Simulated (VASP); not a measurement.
## Lattice of CeRe3 across functionals and dispersion corrections

Wanted: equilibrium cells of CeRe3 at many levels, with their cost. The levels: PBE, LDA, PBEsol, r2SCAN, PBE + D3(BJ), TPSS + D3(BJ) and r2SCAN + D4. The cell is invented: it takes the structure of a Materials Project entry for CePd3 (space group 221 there), with some of its atoms replaced by other elements, volume scaled by an estimate. It may not be a known or stable phase.

Program: VASP 6.6.1. Level of theory: PBE, spin-polarised from a ferromagnetic start; plane waves and PAW (Re, Ce), in the first sound run; inputs show where later runs differ. Results are calculated unless marked as measured.

Most raw output is cut from this account.

### 1. The structure

Before any relaxation, the start is as follows. It takes space group Pm-3m (No. 221, cubic). The conventional cell has a = 4.195 Å, b = 4.195 Å, c = 4.195 Å, α = 90.00°, β = 90.00°, γ = 90.00°. Nearest to Re lie 8 Re at 2.97 Å and 4 Ce at 2.97 Å. Ce has 12 Re at 2.97 Å nearest. It derives from CePd3. It takes the structure of a Materials Project entry for CePd3 (space group 221 there), with some of its atoms replaced by other elements, volume scaled by an estimate. Farther neighbours are not listed.

### 2. Relaxation with PBE

The start need not lie at this functional's minimum. ISIF = 3 frees volume, shape and positions, and EDIFFG sets the threshold on forces and stress at which the search stops. PBE, the usual starting point, adds the gradient of the density.

The input, INCAR:

```
SYSTEM = CeRe3
PREC = Accurate
ENCUT = 520
EDIFF = 1E-06
NELM = 100
ISMEAR = -1
SIGMA = 0.05
LREAL = .FALSE.
ALGO = Normal
GGA = PE
ISPIN = 2
MAGMOM = 1 1 1 1
LMAXMIX = 6
LORBIT = 11
LWAVE = .FALSE.
LCHARG = .FALSE.
KPAR = 2
IBRION = 2
NSW = 60
ISIF = 3
EDIFFG = -0.01
```

The input, POSCAR:

```
CeRe3
1.0
    4.1946080000      0.0000000000      0.0000000000
    0.0000000000      4.1946080000      0.0000000000
    0.0000000000      0.0000000000      4.1946080000
Re Ce
3 1
Direct
    0.5000000000      0.0000000000      0.5000000000
    0.0000000000      0.5000000000      0.5000000000
    0.5000000000      0.5000000000      0.0000000000
    0.0000000000      0.0000000000      0.0000000000
```

The input, KPOINTS:

```
Automatic mesh
0
Gamma
6 6 6
0 0 0
```

PAW data sets: Re and Ce (PBE family, release 64).

The run is started by

```bash
$ mpirun -np 2 vasp_std
```

Elapsed: 12 min, on 2 MPI ranks of AMD EPYC 7R43, shared host; peak memory 0.5 GiB.

The moments of this start collapse, so this run ends in a non-magnetic state; other starts or orders were not tried. The k-mesh is coarse for a metal. Without U or exact exchange f electrons of an open shell on Ce come out too delocalised, which can shrink the cell and pin f bands at the Fermi level. LASPH is off, so gradient terms of the non-spherical density inside the spheres are left out; for open d or f shells this can shift gaps and moments. The data set Re keeps the semicore shell frozen, which is cheaper and a little less accurate. The run keeps the 48 symmetry operations of its start, so it cannot find a distortion of lower symmetry.

Step by step:

```csv
step,energy less that of the first step (eV),largest force (eV/Å),pressure (GPa),volume (Å³)
1,0.0000,0.0000,-8.48,73.80
2,0.3830,0.0000,23.96,63.86
3,-0.0790,0.0000,-0.52,70.71
4,-0.0793,0.0000,0.03,70.54
```

```csv
"conventional cell, symmetrised",before,after,change
a (Å),4.195,4.132,-1.5 %
b (Å),4.195,4.132,-1.5 %
c (Å),4.195,4.132,-1.5 %
volume (Å³/atom),18.45,17.64,-4.4 %
```

Final coordinates:

```cif
data_structure
_symmetry_space_group_name_H-M 'P 1'
_symmetry_Int_Tables_number 1
_cell_length_a 4.1320
_cell_length_b 4.1320
_cell_length_c 4.1320
_cell_angle_alpha 90.000
_cell_angle_beta 90.000
_cell_angle_gamma 90.000
_cell_volume 70.54
loop_
_atom_site_label
_atom_site_type_symbol
_atom_site_fract_x
_atom_site_fract_y
_atom_site_fract_z
_atom_site_occupancy
Re1 Re 0.50000 0.00000 0.50000 1
Re2 Re 0.00000 0.50000 0.50000 1
Re3 Re 0.50000 0.50000 0.00000 1
Ce4 Ce 0.00000 0.00000 0.00000 1
```

This step gave:

```
electrons                              : 33
bands                                  : 22
irreducible k-points                   : 20
symmetry operations                    : 48
free energy (TOTEN)                    : -40.29 eV
energy at zero smearing                : -40.24 eV
Fermi energy                           : 7.844 eV
pressure                               : 0.02569 GPa
metallic, judged on the points sampled : yes
SCF cycles over all ionic steps        : 110
```

The spin moment in the PAW sphere vanishes on all atoms.

It ends with forces that vanish by symmetry and a pressure of 0.03 GPa. The conventional cell has a = 4.132 Å.

### 3. Relaxation with LDA

This step: LDA, spin-polarised from a ferromagnetic start; plane waves and PAW (Re, Ce); invented cell (VASP 6.6.1).

LDA, the lowest rung, knows the local density alone.

INCAR, as its differences from that of step 2:

```diff
@@ -9,3 +9,3 @@
 ALGO = Normal
-GGA = PE
+GGA = CA
 ISPIN = 2
```

POSCAR is that of step 2.

KPOINTS is that of step 2.

The run is started by

```bash
$ mpirun -np 2 vasp_std
```

Run time: 14 min. Hardware: 2 MPI ranks; peak memory 0.36 GiB.

The PAW data sets were made with PBE, a small mismatch for LDA. After so large a change of volume the plane waves of the start cell no longer fit, so the final stress carries a basis-set error.

Relaxation path:

```csv
step,energy less that of the first step (eV),largest force (eV/Å),pressure (GPa),volume (Å³)
1,0.0000,0.0000,-17.93,73.80
2,2.2289,0.0000,78.24,53.87
3,-0.4067,0.0000,-2.10,67.47
4,-0.4086,0.0000,0.30,67.00
5,-0.4085,0.0000,-0.36,67.13
6,-0.4085,0.0000,-0.34,67.12
7,-0.4085,0.0000,-0.29,67.11
8,-0.4085,0.0000,-0.25,67.11
9,-0.4085,0.0000,-0.24,67.11
10,-0.4085,0.0000,-0.22,67.10
11,-0.4085,0.0000,-0.26,67.10
12,-0.4085,0.0000,-0.25,67.10
13,-0.4085,0.0000,-0.21,67.09
14,-0.4086,0.0000,-0.14,67.07
15,-0.4086,0.0000,-0.01,67.02
```

```csv
"conventional cell, symmetrised",before,after,change
a (Å),4.195,4.062,-3.2 %
b (Å),4.195,4.062,-3.2 %
c (Å),4.195,4.062,-3.2 %
volume (Å³/atom),18.45,16.76,-9.2 %
```

The relaxed structure:

```xyz
4
Lattice="4.0620 0.0000 0.0000 0.0000 4.0620 0.0000 0.0000 0.0000 4.0620" Properties=species:S:1:pos:R:3 pbc="T T T"
Re    2.0310    0.0000    2.0310
Re    0.0000    2.0310    2.0310
Re    2.0310    2.0310    0.0000
Ce    0.0000    0.0000    0.0000
```

Numbers from this step:

```yaml
free_energy_toten: -45.29 eV
energy_at_zero_smearing: -45.24 eV
fermi_energy: 8.172 eV
pressure: -0.007526 GPa
scf_cycles_over_all_ionic_steps: 187
```

It ends at 16.76 Å³/atom, -9.2 % from the start, with -0.01 GPa left. The conventional cell has a = 4.062 Å.

### 4. Relaxation with PBEsol

This step: PBEsol, spin-polarised from a ferromagnetic start; plane waves and PAW (Re, Ce); invented cell (VASP 6.6.1).

PBEsol restores the gradient expansion of exchange and is tuned for the cells of solids.

INCAR, as its differences from that of step 3:

```diff
@@ -9,3 +9,3 @@
 ALGO = Normal
-GGA = CA
+GGA = PS
 ISPIN = 2
```

POSCAR is that of step 3.

KPOINTS is that of step 3.

The run is started by

```bash
$ mpirun -np 2 vasp_std
```

Wall time 11 min (2 MPI ranks); peak memory 0.49 GiB; 19 min of CPU time.

The magnetic state follows from one typed start and may not be the lowest. The PAW data sets were made with PBE, which is usual practice but a small mismatch for other functionals.

Relaxation path:

```csv
step,energy less that of the first step (eV),largest force (eV/Å),pressure (GPa),volume (Å³)
1,0.0000,0.0000,-16.06,73.80
2,1.7538,0.0000,64.47,55.76
3,-0.3001,0.0000,-1.61,68.26
4,-0.3007,0.0000,0.35,67.87
5,-0.3008,0.0000,-0.01,67.98
```

```csv
"conventional cell, symmetrised",before,after,change
a (Å),4.195,4.081,-2.7 %
b (Å),4.195,4.081,-2.7 %
c (Å),4.195,4.081,-2.7 %
volume (Å³/atom),18.45,17.00,-7.9 %
```

The relaxed structure:

```xyz
4
Lattice="4.0813 0.0000 0.0000 0.0000 4.0813 0.0000 0.0000 0.0000 4.0813" Properties=species:S:1:pos:R:3 pbc="T T T"
Re    2.0407    0.0000    2.0407
Re    0.0000    2.0407    2.0407
Re    2.0407    2.0407    0.0000
Ce    0.0000    0.0000    0.0000
```

Spin moment in the PAW sphere by atom:

```csv
atom,spin moment in the PAW sphere (μB)
Re1,-0.220
Re2,-0.220
Re3,-0.220
Ce4,-0.181
```

It ends at 17.00 Å³/atom, -7.9 % from the start, with -0.01 GPa left. The conventional cell has a = 4.081 Å.

### 5. Relaxation with r2SCAN

This step: r2SCAN, spin-polarised from a ferromagnetic start; plane waves and PAW (Re, Ce); invented cell (VASP 6.6.1).

r2SCAN adds the kinetic-energy density, costs more than a GGA and is run with LASPH.

INCAR, as its differences from that of step 4:

```diff
@@ -9,3 +9,4 @@
 ALGO = Normal
-GGA = PS
+METAGGA = R2SCAN
+LASPH = .TRUE.
 ISPIN = 2
```

POSCAR is that of step 4.

KPOINTS is that of step 4.

The run is started by

```bash
$ mpirun -np 2 vasp_std
```

Elapsed: 15 min, on 2 MPI ranks; peak memory 0.51 GiB.

The run was stopped at its time limit, by a STOPCAR file.

By then 2 ionic steps had been finished.

More ranks or a longer limit might have been enough; this was not tried, nor was going on from the last geometry.

### 6. Relaxation with PBE + D3(BJ)

This step: PBE with D3(BJ), spin-polarised from a ferromagnetic start; plane waves and PAW (Re, Ce); invented cell (VASP 6.6.1).

A dispersion term adds the long-range attraction that semilocal functionals lack. D3 with Becke-Johnson damping keeps a finite attraction at short range.

INCAR, as its differences from that of step 5:

```diff
@@ -9,4 +9,4 @@
 ALGO = Normal
-METAGGA = R2SCAN
-LASPH = .TRUE.
+GGA = PE
+IVDW = 12
 ISPIN = 2
```

POSCAR is that of step 5.

KPOINTS is that of step 5.

The run is started by

```bash
$ mpirun -np 2 vasp_std
```

The job ended after 6.9 min (2 MPI ranks; peak memory 0.5 GiB; 13 min of CPU time).

Dispersion corrections of this kind ignore metallic screening and tend to overbind metals.

It ends at 17.15 Å³/atom, -7.1 % from the start, with 0.00 GPa left. The conventional cell has a = 4.093 Å. Against plain PBE, the dispersion term moves a by -0.9 %.

### 7. Relaxation with TPSS + D3(BJ)

This step: TPSS with D3(BJ), spin-polarised from a ferromagnetic start; plane waves and PAW (Re, Ce); invented cell (VASP 6.6.1).

TPSS is an older meta-GGA.

INCAR, as its differences from that of step 6:

```diff
@@ -9,4 +9,5 @@
 ALGO = Normal
-GGA = PE
+METAGGA = TPSS
 IVDW = 12
+LASPH = .TRUE.
 ISPIN = 2
```

POSCAR is that of step 6.

KPOINTS is that of step 6.

The run is started by

```bash
$ mpirun -np 2 vasp_std
```

Elapsed: 16 min, on 2 MPI ranks; peak memory 0.5 GiB.

The run was stopped at its time limit, by a STOPCAR file.

By then 1 ionic step had been finished.

More ranks or a longer limit might have been enough; this was not tried, nor was going on from the last geometry.

### 8. Relaxation with r2SCAN + D4

This step: r2SCAN with D4, spin-polarised from a ferromagnetic start; plane waves and PAW (Re, Ce); invented cell (VASP 6.6.1).

D4 lets the coefficients depend on atomic charges too.

INCAR, as its differences from that of step 7:

```diff
@@ -9,4 +9,8 @@
 ALGO = Normal
-METAGGA = TPSS
-IVDW = 12
+METAGGA = R2SCAN
+IVDW = 13
+VDW_S6 = 1
+VDW_S8 = 0.6018749
+VDW_A1 = 0.51559235
+VDW_A2 = 5.77342911
 LASPH = .TRUE.
```

POSCAR is that of step 7.

KPOINTS is that of step 7.

The run is started by

```bash
$ mpirun -np 2 vasp_std
```

It took 8.9 min on 2 MPI ranks; peak memory 0.48 GiB.

The run was stopped at its time limit, by a STOPCAR file.

By then 1 ionic step had been finished.

More ranks or a longer limit might have been enough; this was not tried, nor was going on from the last geometry.

### 9. The cells as a table

This step: relaxed cells at several levels; plane waves and PAW; invented cell (VASP 6.6.1).

No new run; the numbers come from the runs before.

Lengths are those of the conventional cell; cost is the wall time of each run, as given at its step, times its ranks, without the set-up around it. Results by level, by row:

```csv
level,volume (Å³/atom),change from the start (%),a (Å),largest site moment (μB),cost (core minutes)
PBE,17.64,-4.4,4.132,0,24.3
LDA,16.76,-9.2,4.062,0,28.7
PBEsol,17,-7.9,4.081,0.22,21.1
PBE + D3(BJ),17.15,-7.1,4.093,0,13.8
```

### 10. What came out

| Quantity | Value |
| --- | --- |
| volume, PBE | 17.64 Å³/atom |
| volume, LDA | 16.76 Å³/atom |
| volume, PBEsol | 17.00 Å³/atom |
| volume, PBE + D3(BJ) | 17.15 Å³/atom |

For CeRe3 the levels give volumes between 16.76 Å³/atom (LDA) and 17.64 Å³/atom (PBE), a spread of 5.3 %, while the cost of the finished runs spans a factor of 2.1. The costs hold the number of ionic steps as well as the price of the functional. PBE, LDA and PBE + D3(BJ) ended without moments and the others with them, so the comparison mixes magnetic states. Adding D3(BJ) to PBE changes the volume by -2.8 % (a by -0.9 %). Pairwise corrections of the D and TS kind ignore the screening in a metal, so they may overbind here. Within 0.02 Å all end in space group Pm-3m; the runs can't lower the symmetry of the start. The k-sampling is coarse for a metal, so the Fermi level, moments, pressures and the shape of the cell carry errors. Only the typed magnetic starts were tried, so the magnetic ground state may differ and with it the other results. Spin-orbit coupling is left out. Not obtained: r2SCAN, because the run hit its time limit. Not obtained: TPSS + D3(BJ), because the run hit its time limit. Not obtained: r2SCAN + D4, because the run hit its time limit. Each is a single relaxation on the plane waves of the start cell, so larger changes of volume carry a basis-set error that was not tested here. Zero-point and thermal expansion are not included. Nothing here tests the cell against competing phases.

[Lines on the potential files, build, host, timing and source positions are cut from VASP's logs without a mark.]

[Logs are printed without paths, hosts, clocks, repeated set-up lines and the standing remarks that a program may print on its own settings, such as how far it seeks lower states.]

[Hosts, paths, dates, database ids (printed as entryN), source tags and the programs' standing remarks are cut or masked in the printed files.]

[A measured line is paired with the nearest computed mode of its activity, which favours agreement.]

[In band tables of VASP the shares of atoms and orbitals are scaled to a sum of 1 inside the atoms' spheres.]
